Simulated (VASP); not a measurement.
# Settings for AlN: molecular dynamics at constant energy

AlN, F-43m (no. 216), 16 atoms in the cell. LDA, molecular dynamics; PAW potentials Al, N (LDA set). VASP 6.6.1.

Wanted: spread of the conserved energy within 0.5 meV/atom; rise of the mean potential energy above the start within 2 meV/atom; mean pressure within 0.5 GPa.

Ensemble: NVE; Starting temperature (K): 1400.

POSCAR:
```
AlN
1.0
    0.0000000000      4.3679871192      4.3679871192
    4.3679871192      0.0000000000      4.3679871192
    4.3679871192      4.3679871192      0.0000000000
Al N
8 8
Direct
    0.0000000000      0.0000000000      0.0000000000
    0.0000000000      0.0000000000      0.5000000000
    0.0000000000      0.5000000000      0.0000000000
    0.0000000000      0.5000000000      0.5000000000
    0.5000000000      0.0000000000      0.0000000000
    0.5000000000      0.0000000000      0.5000000000
    0.5000000000      0.5000000000      0.0000000000
    0.5000000000      0.5000000000      0.5000000000
    0.1250000000      0.1250000000      0.1250000000
    0.1250000000      0.1250000000      0.6250000000
    0.1250000000      0.6250000000      0.1250000000
    0.1250000000      0.6250000000      0.6250000000
    0.6250000000      0.1250000000      0.1250000000
    0.6250000000      0.1250000000      0.6250000000
    0.6250000000      0.6250000000      0.1250000000
    0.6250000000      0.6250000000      0.6250000000
```

The series start from Time step (fs): 0.75; Extrapolation between steps: IWAVPR 12, NELMIN 4; k mesh: 2 × 2 × 2, shifted; Precision and projection: Accurate, reciprocal space. Each series keeps the choices made before it, and each single choice may use up half of a tolerance.

## Time step (fs)

| Time step (fs) | Spread of the conserved energy (meV/atom) | Rise of the mean potential energy above the start (meV/atom) | Mean pressure (GPa) |
|---|---|---|---|
| 2.25 | 1.92 | 83.0 | -3.86 |
| 1.5 | 0.81 | 84.0 | -3.95 |
| 1.125 | 0.47 | 84.6 | -4.00 |
| 0.75 | 0.22 | 84.9 | -3.99 |
| 0.375 (reference) | 0.07 | 85.4 | -4.01 |

Chosen: 0.75, the loosest value from which every tighter one stays within half of the tolerance.

## Extrapolation between steps

| Extrapolation between steps | Spread of the conserved energy (meV/atom) | Rise of the mean potential energy above the start (meV/atom) | Mean pressure (GPa) |
|---|---|---|---|
| IWAVPR 12, NELMIN 4 | 0.22 | 84.9 | -3.99 |
| NELMIN 2 | 0.22 | 84.9 | -3.99 |
| MAXMIX 40 | 0.21 | 84.9 | -3.99 |
| IWAVPR 11 | 0.20 | 84.9 | -3.99 |
| IWAVPR 0 | 0.12 | 84.8 | -3.99 |
| IWAVPR 13 | 0.26 | 84.8 | -3.99 |

Chosen: IWAVPR 12, NELMIN 4.

## k mesh

| k mesh | Spread of the conserved energy (meV/atom) | Rise of the mean potential energy above the start (meV/atom) | Mean pressure (GPa) | Time (s) |
|---|---|---|---|---|
| 1 × 1 × 1 | 0.17 | 83.4 | 0.96 | 30 |
| 2 × 2 × 2, shifted | 0.22 | 84.9 | -3.99 | 245 |
| 3 × 3 × 3, Γ-centred | 0.22 | 84.9 | -3.99 | 335 |
| 4 × 4 × 4, shifted (reference) | 0.22 | 84.9 | -3.91 | 2808 |

Chosen: 2 × 2 × 2, shifted.

## Precision and projection

| Precision and projection | Spread of the conserved energy (meV/atom) | Rise of the mean potential energy above the start (meV/atom) | Mean pressure (GPa) | Time (s) |
|---|---|---|---|---|
| Accurate, reciprocal space | 0.22 | 84.9 | -3.99 | 245 |
| Accurate, Auto | 0.22 | 84.8 | -3.99 | 649 |
| Normal, Auto | 0.23 | 84.7 | -3.94 | 272 |
| Single, Auto | 0.23 | 84.9 | -3.99 | 650 |
| Low, On | 0.20 | 84.8 | -3.84 | 208 |

Chosen: Accurate, reciprocal space.

A joint check of all choices isn't shown.

## The input

INCAR:
```
SYSTEM = AlN
ALGO = Normal ; ANDERSEN_PROB = 0.0
EDIFF = 1E-5 ; ENCUT = 400
GGA = CA ; IBRION = 0
ISIF = 2 ; ISMEAR = 0
ISYM = 0 ; KPAR = 4
LASPH = .True. ; LCHARG = .False.
LREAL = .False. ; LWAVE = .False.
MDALGO = 1 ; NELM = 60
NELMIN = 4 ; NSW = 40
POTIM = 0.75 ; PREC = Accurate
RANDOM_SEED = 997745 0 0 ; SIGMA = 0.05
TEBEG = 1400
```

KPOINTS:
```
Automatic mesh
0
Monkhorst-Pack
  2 2 2
  0 0 0
```

Commands:
```
cat potpaw_LDA.64/Al/POTCAR potpaw_LDA.64/N/POTCAR > POTCAR
mpirun -np 4 vasp_std > vasp.out
```

Limits: 30 fs of 16 atoms are too short for converged averages; so short a run can't show a slow drift of the energy; the cell is only 5.0 Å across, so each atom moves in step with near copies of itself.

The chosen input took VASP 6.6.1 245 s on 4 cores (AMD EPYC 7R43 (Zen 3)), a shared host.

## An input that fails: electronic threshold far too loose

It runs to its end, but against the unchanged starting input it is off by 2.63 meV/atom in the spread of the conserved energy, 0.2 meV/atom in the rise of the mean potential energy above the start, 0.17 GPa in the mean pressure.

Changes against the starting input:
```
- EDIFF = 1e-05
- NELMIN = 4
+ EDIFF = 0.1
```
